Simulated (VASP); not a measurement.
# MnPt3 (Pm-3m) in VASP: a series of runs, part 2 of 2

VASP 6.6.1. Earlier steps stand in the parts before.

## (4) Single point, PBEsol, collinear spin, ferromagnetic start

This run uses another cell than the first one, of 14.52 Å³/atom.

INCAR reads:

```
SYSTEM = MnPt3
  PREC = Accurate
  ENCUT = 520
  EDIFF = 1E-6
  ISMEAR = 0
  SIGMA = 0.1
  LREAL = .FALSE.
  LASPH = .TRUE.
  NELM = 150
  ALGO = Normal
  ISIF = 2
  LWAVE = .FALSE.
  LCHARG = .FALSE.
  ISPIN = 2
  MAGMOM = 4.07 0.17 0.17 0.17
  LORBIT = 11
  LMAXMIX = 4
  GGA = PS
  NBANDS = 34
```

KPOINTS reads:

```
Automatic mesh
0
G
  12 12 12
  0 0 0
```

POSCAR reads:

```
MnPt3
1.0
    3.8730466588      0.0000000000      0.0000000000
    0.0000000000      3.8730466588      0.0000000000
    0.0000000000      0.0000000000      3.8730466588
Mn Pt
1 3
Direct
    0.0000000000      0.0000000000      0.0000000000
    0.0000000000      0.5000000000      0.5000000000
    0.5000000000      0.0000000000      0.5000000000
    0.5000000000      0.5000000000      0.0000000000
```

Command:

```sh
cat potpaw_PBE.64/Mn_pv/POTCAR potpaw_PBE.64/Pt/POTCAR > POTCAR
mpirun -np 1 vasp_std > vasp.out
```

Run time: 7.3 min. Hardware: 1 thread of Oxide Virtual Turin-like, shared host; peak memory 0.32 GiB.

The run converged. Its results:

| Property | Result |
| --- | --- |
| Free energy | -31.8633 eV |
| Pressure | -0.2 GPa |
| Net moment | 4.18 μB per cell |
| Site moments | Mn +3.69; Pt +0.12 μB |
| Valence electrons inside the program's atomic spheres | Mn 11.53; Pt 9.38 |

Levels at points of the mesh, in eV from the Fermi level:
Spin up:
| k point | band 21 | band 22 | band 23 | band 24 | band 25 | band 26 |
| --- | --- | --- | --- | --- | --- | --- |
| (0.00, 0.00, 0.00) | 0.12 | 0.60 | 0.60 | 0.60 | 1.70 | 1.70 |
| (0.50, 0.00, 0.00) | -1.80 | -1.12 | -0.79 | -0.16 | 0.60 | 7.64 |
| (0.50, 0.50, 0.00) | -1.64 | -1.64 | -1.58 | 0.77 | 1.60 | 2.01 |
| (0.50, 0.50, 0.50) | -0.40 | -0.40 | -0.35 | -0.35 | 0.13 | 0.13 |
Spin down:
```
           k point  band 15  band 16  band 17  band 18  band 19  band 20  band 21  band 22  band 23  band 24
(0.00, 0.00, 0.00)    -0.96     0.25     0.73     0.73     0.73     1.92     1.92     1.92     2.19     2.19
(0.50, 0.00, 0.00)    -2.58    -2.01    -2.01    -1.87    -0.69     0.73     0.87     0.87     1.42     1.72
(0.50, 0.50, 0.00)    -2.51    -2.51    -2.50    -1.66    -1.48    -1.29     1.21     1.21     1.46     2.16
(0.50, 0.50, 0.50)    -2.07    -0.50    -0.40    -0.40    -0.40     0.26     0.26     0.26     1.94     1.94
```

Caveat: the PAW data sets were made with another functional, which shifts forces and pressure a little; spin-orbit coupling is left out, which moves the levels of the heavy elements.

## (5) Relaxation of cell and atoms, PBEsol, collinear spin, ferromagnetic start

This run uses another cell than the first one, of 14.83 Å³/atom.

INCAR reads:

```
ALGO = Fast ; EDIFF = 1E-7
EDIFFG = -0.005 ; ENCUT = 600
GGA = PS ; IBRION = 2
ISIF = 3 ; ISMEAR = 0
ISPIN = 2 ; KPAR = 4
LASPH = T ; LCHARG = F
LMAXMIX = 4 ; LORBIT = 11
LREAL = F ; LWAVE = F
MAGMOM = 4.11 0.13 0.13 0.13 ; NELM = 150
NSW = 100 ; PREC = Accurate
SIGMA = 0.1
```

KPOINTS reads:

```
k-points
0
Gamma
  12 12 12
```

POSCAR reads:

```
MnPt3
1.0
    3.9000000000      0.0000000000      0.0000000000
    0.0000000000      3.9000000000      0.0000000000
    0.0000000000      0.0000000000      3.9000000000
Mn Pt
1 3
Direct
    0.0000000000      0.0000000000      0.0000000000
    0.0000000000      0.5000000000      0.5000000000
    0.5000000000      0.0000000000      0.5000000000
    0.5000000000      0.5000000000      0.0000000000
```

Command:

```sh
cat potpaw_PBE.64/Mn_pv/POTCAR potpaw_PBE.64/Pt/POTCAR > POTCAR
mpirun -np 4 vasp_std > vasp.out
```

Run time: 5.5 min. Hardware: 4 MPI ranks of Oxide Virtual Turin-like, shared host; peak memory 0.38 GiB.

It converged, with:

* Free energy: -31.8635 eV
* Relaxed volume: 14.51 Å³/atom
* Relaxed cell: a = 3.872 Å, b = 3.872 Å, c = 3.872 Å, α = 90.00°, β = 90.00°, γ = 90.00°
* Space group after relaxing (to 0.1 Å): Pm-3m (No. 221)
* Energy gained by relaxing: 5.2 meV/atom
* Ionic steps: 4
* Pressure after relaxing: 0.0 GPa
* Net moment: 4.18 μB per cell
* Site moments: Mn +3.69; Pt +0.12 μB
* Valence electrons inside the program's atomic spheres: Mn 11.53; Pt 9.38

Step by step:
| step | energy change (eV) | largest force (eV/Å) | pressure (GPa) | volume (Å³) |
| --- | --- | --- | --- | --- |
| 1 | 0.0000 | 0.0000 | -5.15 | 59.32 |
| 2 | 0.0919 | 0.0000 | 13.84 | 55.32 |
| 3 | -0.0207 | 0.0000 | -0.09 | 58.08 |
| 4 | -0.0207 | 0.0000 | 0.02 | 58.06 |

Final structure:
```yaml
crystal:
  lattice:
    - [3.87211, 0.00000, 0.00000]
    - [0.00000, 3.87211, 0.00000]
    - [0.00000, 0.00000, 3.87211]
  atoms:
    - { symbol: Mn, position: [0.00000, 0.00000, 0.00000] }
    - { symbol: Pt, position: [0.00000, 0.50000, 0.50000] }
    - { symbol: Pt, position: [0.50000, 0.00000, 0.50000] }
    - { symbol: Pt, position: [0.50000, 0.50000, 0.00000] }
```

Levels at points of the mesh, in eV from the Fermi level:
Spin up:
| k point | band 20 | band 21 | band 22 | band 23 | band 24 | band 25 | band 26 | band 27 |
| --- | --- | --- | --- | --- | --- | --- | --- | --- |
| (0.00, 0.00, 0.00) | -0.15 | 0.12 | 0.60 | 0.60 | 0.60 | 1.70 | 1.70 | 1.70 |
| (0.50, 0.00, 0.00) | -1.90 | -1.80 | -1.12 | -0.79 | -0.16 | 0.60 | 7.64 | 7.66 |
| (0.50, 0.50, 0.00) | -1.78 | -1.64 | -1.64 | -1.59 | 0.78 | 1.60 | 2.01 | 2.01 |
| (0.50, 0.50, 0.50) | -0.40 | -0.40 | -0.40 | -0.35 | -0.35 | 0.13 | 0.13 | 0.13 |
Spin down:
| k point | band 15 | band 16 | band 17 | band 18 | band 19 | band 20 | band 21 | band 22 | band 23 | band 24 |
| --- | --- | --- | --- | --- | --- | --- | --- | --- | --- | --- |
| (0.00, 0.00, 0.00) | -0.96 | 0.25 | 0.73 | 0.73 | 0.73 | 1.92 | 1.92 | 1.92 | 2.19 | 2.19 |
| (0.50, 0.00, 0.00) | -2.58 | -2.01 | -2.01 | -1.87 | -0.69 | 0.73 | 0.87 | 0.87 | 1.42 | 1.72 |
| (0.50, 0.50, 0.00) | -2.51 | -2.51 | -2.51 | -1.67 | -1.49 | -1.29 | 1.20 | 1.20 | 1.46 | 2.17 |
| (0.50, 0.50, 0.50) | -2.07 | -0.51 | -0.40 | -0.40 | -0.40 | 0.26 | 0.26 | 0.26 | 1.95 | 1.95 |

Caveat: the highest band is partly filled, so the run has too few bands; the PAW data sets were made with another functional, which shifts forces and pressure a little; spin-orbit coupling is left out, which moves the levels of the heavy elements.

## (6) The runs side by side

```tsv
task	cell	cutoff (eV)	gap on the mesh (eV)	pressure (GPa)	moment (μB)
single point	a = 3.998 Å, 4 atoms	520	none	-18.8	4.26
single point	a = 3.873 Å, 4 atoms	520	none	-0.2	4.18
relaxation of cell and atoms	relaxed from a = 3.900 Å, 4 atoms	600	none	0.0	4.18
```

Alike in all rows: level PBEsol; potentials or basis VASP PAW PBE potentials, release 64 (Mn_pv, Pt); spin collinear, ferromagnetic start; k mesh 12 × 12 × 12; smearing gaussian 0.1 eV.

Caveats: the PAW data sets were made with another functional, which shifts forces and pressure a little; spin-orbit coupling is left out, which moves the levels of the heavy elements; the cell stands under tension (at least some runs); the highest band is partly filled, so the run has too few bands (at least some runs).

Absolute energies hang on the potentials; compare differences alone.
